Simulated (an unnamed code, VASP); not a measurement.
# AlRu: VASP beside the unnamed code

Wanted: the spread between two codes on one cell, functional and k mesh. The cell is taken from a series of runs on this material, whose earlier steps may have relaxed, scaled, displaced or heated it; both programs get it as it stands.

Program: the unnamed code. Level of theory: plane waves, with VASP 6.6.1 beside it; PBEsol. Results are calculated unless marked as measured.

## (1) Starting point

The structure is tetragonal, space group P4/mmm (No. 123). Conventional cell: a = 3.065 Å, b = 3.065 Å, c = 2.898 Å, α = 90.00°, β = 90.00°, γ = 90.00°. Nearest to Al lie 8 Ru at 2.61 Å and 2 Al at 2.90 Å. Ru has 8 Al at 2.61 Å and 2 Ru at 2.90 Å nearest. Farther neighbours are not listed.

Coordinates:

```xyz
2
Lattice="3.0653 0.0000 0.0000 0.0000 3.0653 0.0000 0.0000 0.0000 2.8983" Properties=species:S:1:pos:R:3 pbc="T T T"
Al    0.0000    0.0000    0.0000
Ru    1.5326    1.5326    1.4491
```

## (2) VASP: zone-centre phonons, PBEsol

Second derivatives magnify differences that forces hide, and they need a tight electronic threshold.

Lines of VASP's logs that name or quote its potential files are left out.

The input, INCAR:

```
SYSTEM = AlRu
PREC = Accurate
ENCUT = 500
EDIFF = 1E-08
NELM = 120
ISMEAR = 1
SIGMA = 0.2
LREAL = .FALSE.
ALGO = Normal
GGA = PS
NBANDS = 14
LASPH = .TRUE.
LORBIT = 11
LWAVE = .FALSE.
LCHARG = .FALSE.
ISIF = 2
IBRION = 8
GGA_COMPAT = .FALSE.
KPAR = 2
```

The input, POSCAR:

```
AlRu
1.0
    3.0652866412      0.0000000000      0.0000000000
    0.0000000000      3.0652866412      0.0000000000
    0.0000000000      0.0000000000      2.8982797038
Al Ru
1 1
Direct
    0.0000000000      0.0000000000      0.0000000000
    0.5000000000      0.5000000000      0.5000000000
```

The input, KPOINTS:

```
Automatic mesh
0
Gamma
16 16 16
0 0 0
```

The projector-augmented-wave data sets are Al and Ru_pv (PBE family, release 64).

The run is started by

```bash
$ mpirun -np 2 vasp_std
```

Numbers of over 12 decimals in the logs are rounded to 6 here.

Output:

```text
[banner, memory and clock lines left out]
running    2 mpi-ranks, on    1 nodes
 distrk:  each k-point on    1 cores,    2 groups
 distr:  one band on    1 cores,    1 groups

 POSCAR found type information on POSCAR AlRu
 POSCAR found :  2 types and       2 ions
|                                                                             |
|               ----> ADVICE to this user running VASP <----                  |
|                                                                             |
|     You enforced a specific xc type in the INCAR file but a different       |
|     [... a line on the potential file left out ...]
|     I HOPE YOU KNOW WHAT YOU ARE DOING!                                     |
|                                                                             |

 LDA part: xc-table for (Slater+PW92), standard interpolation
 POSCAR, INCAR and KPOINTS ok, starting setup
 FFT: planning ... GRIDC
 FFT: planning ... GRID_SOFT
 FFT: planning ... GRID
 WAVECAR not read
 entering main loop
       N       E                     dE             d eps       ncg     rms          rms(c)
DAV:   1     0.108962216991E+03    0.10896E+03   -0.92099E+03 11700   0.109E+03
DAV:   2    -0.144403929874E+02   -0.12340E+03   -0.11800E+03 12654   0.310E+02
DAV:   3    -0.162426600377E+02   -0.18023E+01   -0.17919E+01 13902   0.397E+01
DAV:   4    -0.162577499426E+02   -0.15090E-01   -0.15087E-01 14480   0.367E+00
DAV:   5    -0.162580172710E+02   -0.26733E-03   -0.26732E-03 14536   0.421E-01    0.127E+01
DAV:   6    -0.155817194601E+02    0.67630E+00   -0.31268E+00 11664   0.201E+01    0.241E+00
DAV:   7    -0.154902165282E+02    0.91503E-01   -0.26755E-01 11964   0.610E+00    0.202E+00
DAV:   8    -0.154706371731E+02    0.19579E-01   -0.23847E-02 14364   0.128E+00    0.212E-01
DAV:   9    -0.154703537262E+02    0.28345E-03   -0.72860E-04 14226   0.186E-01    0.136E-01
DAV:  10    -0.154703378677E+02    0.15859E-04   -0.48494E-05 14298   0.774E-02    0.118E-02
DAV:  11    -0.154703359956E+02    0.18721E-05   -0.57760E-06 14496   0.269E-02    0.800E-03
DAV:  12    -0.154703357236E+02    0.27201E-06   -0.22099E-07 14586   0.487E-03    0.161E-03
DAV:  13    -0.154703355893E+02    0.13429E-06   -0.80652E-09 10624   0.100E-03    0.104E-04
DAV:  14    -0.154703355860E+02    0.33390E-08   -0.82120E-10 10074   0.296E-04
   1 F= -.15470336E+02 E0= -.15469964E+02  d E =-.111586E-02
 Linear response reoptimize wavefunctions to high precision
DAV:   1    -0.154703355830E+02    0.29897E-08   -0.15747E-10 10066   0.117E-04
DAV:   2    -0.154703355830E+02   -0.59117E-11   -0.45188E-11 10020   0.540E-05
 Linear response DOF=           4
 Linear response progress:
  Degree of freedom:   1/  4
       N       E                     dE             d eps       ncg     rms          rms(c)
RMM:   1    -0.686372965219E-02   -0.68637E-02    0.56328E-03 38336   0.111E+00
RMM:   2    -0.638699765278E-02    0.47673E-03   -0.45781E-04 31090   0.150E-01    0.625E-02
RMM:   3    -0.632609808622E-02    0.60900E-04   -0.19427E-04 30010   0.831E-02    0.292E-02
RMM:   4    -0.639557571722E-02   -0.69478E-04   -0.90434E-05 32068   0.541E-02    0.753E-03
RMM:   5    -0.639897732841E-02   -0.34016E-05   -0.29550E-06 30787   0.158E-02    0.197E-03
RMM:   6    -0.640227995157E-02   -0.33026E-05   -0.26429E-07 34722   0.431E-03    0.919E-04
RMM:   7    -0.640083902085E-02    0.14409E-05   -0.24715E-08 32898   0.122E-03    0.130E-04
RMM:   8    -0.640110679094E-02   -0.26777E-06   -0.43322E-09 34902   0.339E-04    0.901E-05
RMM:   9    -0.640122850878E-02   -0.12172E-06   -0.19220E-09 37151   0.106E-04    0.387E-05
RMM:  10    -0.640124406904E-02   -0.15560E-07   -0.35277E-09 35955   0.398E-05    0.320E-06
RMM:  11    -0.640124483570E-02   -0.76667E-09   -0.10244E-10 39384   0.224E-05    0.275E-06
 first order change of Fermi-energy   0.15991E-03
 force on displaced ion       1 direction 1 :  -7.259   0.000   0.000
 Linear response progress:
  Degree of freedom:   2/  4
       N       E                     dE             d eps       ncg     rms          rms(c)
RMM:   1    -0.576652588223E-02   -0.57665E-02    0.14570E-03 21391   0.945E-01
RMM:   2    -0.539116289410E-02    0.37536E-03   -0.31716E-04 17008   0.127E-01    0.533E-02
RMM:   3    -0.536900792189E-02    0.22155E-04   -0.10294E-04 16637   0.633E-02    0.268E-02
RMM:   4    -0.543011778887E-02   -0.61110E-04   -0.58143E-05 17741   0.452E-02    0.643E-03
RMM:   5    -0.543466100895E-02   -0.45432E-05   -0.16453E-06 17180   0.120E-02    0.145E-03
RMM:   6    -0.543607194205E-02   -0.14109E-05   -0.10872E-07 19530   0.301E-03    0.667E-04
RMM:   7    -0.543529351171E-02    0.77843E-06   -0.10857E-08 18335   0.901E-04    0.992E-05
RMM:   8    -0.543547352531E-02   -0.18001E-06   -0.19875E-09 20045   0.256E-04    0.573E-05
RMM:   9    -0.543557333826E-02   -0.99813E-07   -0.25556E-10 19813   0.772E-05    0.272E-05
RMM:  10    -0.543558389390E-02   -0.10556E-07    0.39888E-12 20556   0.296E-05    0.191E-06
RMM:  11    -0.543558360468E-02    0.28922E-09   -0.58124E-10 20315   0.171E-05    0.123E-06
 first order change of Fermi-energy  -0.27079E-03
 force on displaced ion       1 direction 3 :  -0.000  -0.000  -6.767
 Linear response progress:
  Degree of freedom:   3/  4
       N       E                     dE             d eps       ncg     rms          rms(c)
RMM:   1    -0.548065833627E+00   -0.54807E+00    0.37947E+00 21402   0.643E+01
RMM:   2    -0.656090003069E+00   -0.10802E+00   -0.12093E-01 30384   0.307E+00    0.163E-01
RMM:   3    -0.656265350502E+00   -0.17535E-03   -0.20453E-03 35697   0.350E-01    0.924E-02
RMM:   4    -0.655674371927E+00    0.59098E-03   -0.24561E-04 35737   0.148E-01    0.217E-02
RMM:   5    -0.655590514848E+00    0.83857E-04   -0.22219E-05 38416   0.384E-02    0.108E-02
RMM:   6    -0.655513457276E+00    0.77058E-04   -0.24935E-06 38737   0.120E-02    0.987E-04
RMM:   7    -0.655513213683E+00    0.24359E-06   -0.63047E-07 39962   0.266E-03    0.382E-04
RMM:   8    -0.655514085450E+00   -0.87177E-06   -0.32376E-07 39820   0.105E-03    0.134E-04
RMM:   9    -0.655514921682E+00   -0.83623E-06   -0.21626E-07 42106   0.509E-04    0.790E-05
RMM:  10    -0.655516239999E+00   -0.13183E-05   -0.11031E-07 41809   0.319E-04    0.126E-05
RMM:  11    -0.655516245347E+00   -0.53487E-08   -0.10015E-07 44672   0.197E-04    0.539E-06
RMM:  12    -0.655516191071E+00    0.54277E-07   -0.48882E-08 42530   0.152E-04    0.302E-06
RMM:  13    -0.655516159725E+00    0.31345E-07   -0.37931E-08 42771   0.125E-04    0.126E-06
RMM:  14    -0.655516167266E+00   -0.75409E-08   -0.23494E-08 43947   0.107E-04    0.110E-06
 first order change of Fermi-energy   0.81749E-03
 force on displaced ion       2 direction 1 :  -7.271   0.000   0.000
 Linear response progress:
  Degree of freedom:   4/  4
       N       E                     dE             d eps       ncg     rms          rms(c)
RMM:   1    -0.539204094332E+00   -0.53920E+00    0.36063E+00 12002   0.639E+01
RMM:   2    -0.644848647555E+00   -0.10564E+00   -0.11747E-01 16926   0.301E+00    0.149E-01
RMM:   3    -0.644794971464E+00    0.53676E-04   -0.20521E-03 19752   0.348E-01    0.836E-02
RMM:   4    -0.644010318036E+00    0.78465E-03   -0.22993E-04 19985   0.143E-01    0.221E-02
RMM:   5    -0.643921984247E+00    0.88334E-04   -0.19012E-05 20836   0.358E-02    0.824E-03
RMM:   6    -0.643874569794E+00    0.47414E-04   -0.20720E-06 21934   0.110E-02    0.145E-03
RMM:   7    -0.643874209307E+00    0.36049E-06   -0.28825E-07 21592   0.272E-03    0.442E-04
RMM:   8    -0.643874360551E+00   -0.15124E-06   -0.18989E-07 22031   0.109E-03    0.216E-04
RMM:   9    -0.643875106916E+00   -0.74637E-06   -0.13542E-07 22536   0.594E-04    0.766E-05
RMM:  10    -0.643876383509E+00   -0.12766E-05   -0.59866E-08 23154   0.323E-04    0.141E-05
RMM:  11    -0.643876252784E+00    0.13073E-06   -0.48871E-08 23570   0.200E-04    0.598E-06
RMM:  12    -0.643876246477E+00    0.63071E-08   -0.21987E-08 23405   0.150E-04    0.206E-06
 first order change of Fermi-energy   0.22219E-02
 force on displaced ion       2 direction 3 :  -0.000  -0.000  -6.778
 Linear response finished
```

From OUTCAR (step 2):

```text
ion  position               nearest neighbor table
   1  0.000  0.000  0.000-   2 2.61   2 2.61   2 2.61   2 2.61   2 2.61   2 2.61   2 2.61   2 2.61

  LATTYP: Found a simple tetragonal cell.
 ALAT       =     3.0652866412
 C/A-ratio  =     0.9455166981

 Subroutine GETGRP returns: Found 16 space group operations
 (whereof 16 operations were pure point group operations)

The static configuration has the point symmetry D_4h.

 Found    405 irreducible k-points:

   k-points           NKPTS =    405   k-points in BZ     NKDIM =    405   number of bands    NBANDS=     14

   dimension x,y,z NGX =    24 NGY =   24 NGZ =   24
   dimension x,y,z NGXF=    48 NGYF=   48 NGZF=   48

   ENCUT  =  500.0 eV  36.75 Ry    6.06 a.u.   5.59  5.59  5.28*2*pi/ulx,y,z

   NELECT =      17.0000    total number of electrons

 k-points in reciprocal lattice and weights: Automatic mesh
   0.00000000  0.00000000  0.00000000       0.000
   0.06250000  0.00000000  0.00000000       0.001
   0.12500000  0.00000000  0.00000000       0.001
   0.18750000  0.00000000  0.00000000       0.001
   0.25000000  0.00000000  0.00000000       0.001
   0.31250000  0.00000000  0.00000000       0.001
   0.37500000  0.00000000  0.00000000       0.001
   0.43750000  0.00000000  0.00000000       0.001
   0.50000000  0.00000000  0.00000000       0.000
[...]
0.50000000  0.43750000  0.50000000       0.001
   0.50000000  0.50000000  0.50000000       0.000

 average (electrostatic) potential at core
       1 -68.5795       2 -68.2619

  Total       -1.6028315     -1.6028315      0.0168560      0.0000000      0.0000000     -0.0000000
  in kB      -94.3009281    -94.3009281      0.9917049      0.0000000      0.0000000     -0.0000000
  external PRESSURE =     -62.5367171 kB  Pullay stress =       0.0000000 kB

  energy-cutoff  :      500.00
  volume of cell :       27.23
      direct lattice vectors                 reciprocal lattice vectors
     3.065286641  0.000000000  0.000000000     0.326233764  0.000000000  0.000000000
     0.000000000  3.065286641  0.000000000     0.000000000  0.326233764  0.000000000
     0.000000000  0.000000000  2.898279704     0.000000000  0.000000000  0.345032261

 POSITION                                       TOTAL-FORCE (eV/Angst)
 -----------------------------------------------------------------------------------
      0.00000      0.00000      0.00000         0.000000      0.000000      0.000000
      1.53264      1.53264      1.44914         0.000000      0.000000      0.000000
 -----------------------------------------------------------------------------------
    total drift:                                0.000000     -0.000000     -0.000000

 Eigenvectors and eigenvalues of the dynamical matrix
 ----------------------------------------------------

   1 f  =    9.129008 THz    57.359250 2PiTHz  304.510934 cm-1    37.754527 meV
             X         Y         Z           dx          dy          dz
      0.000000  0.000000  0.000000     0.888268    0.000000    0.000000
      1.532643  1.532643  1.449140    -0.459326   -0.000000    0.000000

   2 f  =    9.129008 THz    57.359250 2PiTHz  304.510934 cm-1    37.754527 meV
             X         Y         Z           dx          dy          dz
      0.000000  0.000000  0.000000     0.000000   -0.888268   -0.000000
      1.532643  1.532643  1.449140    -0.000000    0.459326    0.000000

   3 f  =    8.814299 THz    55.381873 2PiTHz  294.013361 cm-1    36.452994 meV
             X         Y         Z           dx          dy          dz
      0.000000  0.000000  0.000000    -0.000000    0.000000   -0.888272
      1.532643  1.532643  1.449140    -0.000000   -0.000000    0.459318

   4 f/i=    0.002897 THz     0.018200 2PiTHz    0.096623 cm-1     0.011980 meV
             X         Y         Z           dx          dy          dz
      0.000000  0.000000  0.000000     0.000000   -0.000000    0.459318
      1.532643  1.532643  1.449140     0.000000   -0.000000    0.888272

   5 f/i=    0.003076 THz     0.019329 2PiTHz    0.102615 cm-1     0.012723 meV
             X         Y         Z           dx          dy          dz
      0.000000  0.000000  0.000000    -0.455282    0.060814    0.000000
      1.532643  1.532643  1.449140    -0.880448    0.117606    0.000000

   6 f/i=    0.003076 THz     0.019329 2PiTHz    0.102615 cm-1     0.012723 meV
             X         Y         Z           dx          dy          dz
      0.000000  0.000000  0.000000    -0.060814   -0.455282   -0.000000
      1.532643  1.532643  1.449140    -0.117606   -0.880448   -0.000000

 ELASTIC MODULI CONTR FROM IONIC RELAXATION (kBar)
 Direction    XX          YY          ZZ          XY          YZ          ZX
 --------------------------------------------------------------------------------
 XX           0.0000      0.0000      0.0000      0.0000      0.0000      0.0000
 YY           0.0000      0.0000      0.0000      0.0000      0.0000      0.0000
 ZZ           0.0000      0.0000      0.0000      0.0000      0.0000      0.0000
 XY           0.0000      0.0000      0.0000      0.0000      0.0000      0.0000
 YZ           0.0000      0.0000      0.0000      0.0000      0.0000      0.0000
 ZX           0.0000      0.0000      0.0000      0.0000      0.0000      0.0000
 --------------------------------------------------------------------------------
```

(Part 1 of 2 ends here.)

[Lines on the potential files, build, host, timing and source positions are cut from VASP's logs without a mark.]

[Logs are printed without paths, hosts, clocks, repeated set-up lines and the standing remarks that a program may print on its own settings, such as how far it seeks lower states.]

[Hosts, paths, dates, database ids (printed as entryN), source tags and the programs' standing remarks are cut or masked in the printed files.]

[VASP runs that did not converge can be left out without a line of their own.]
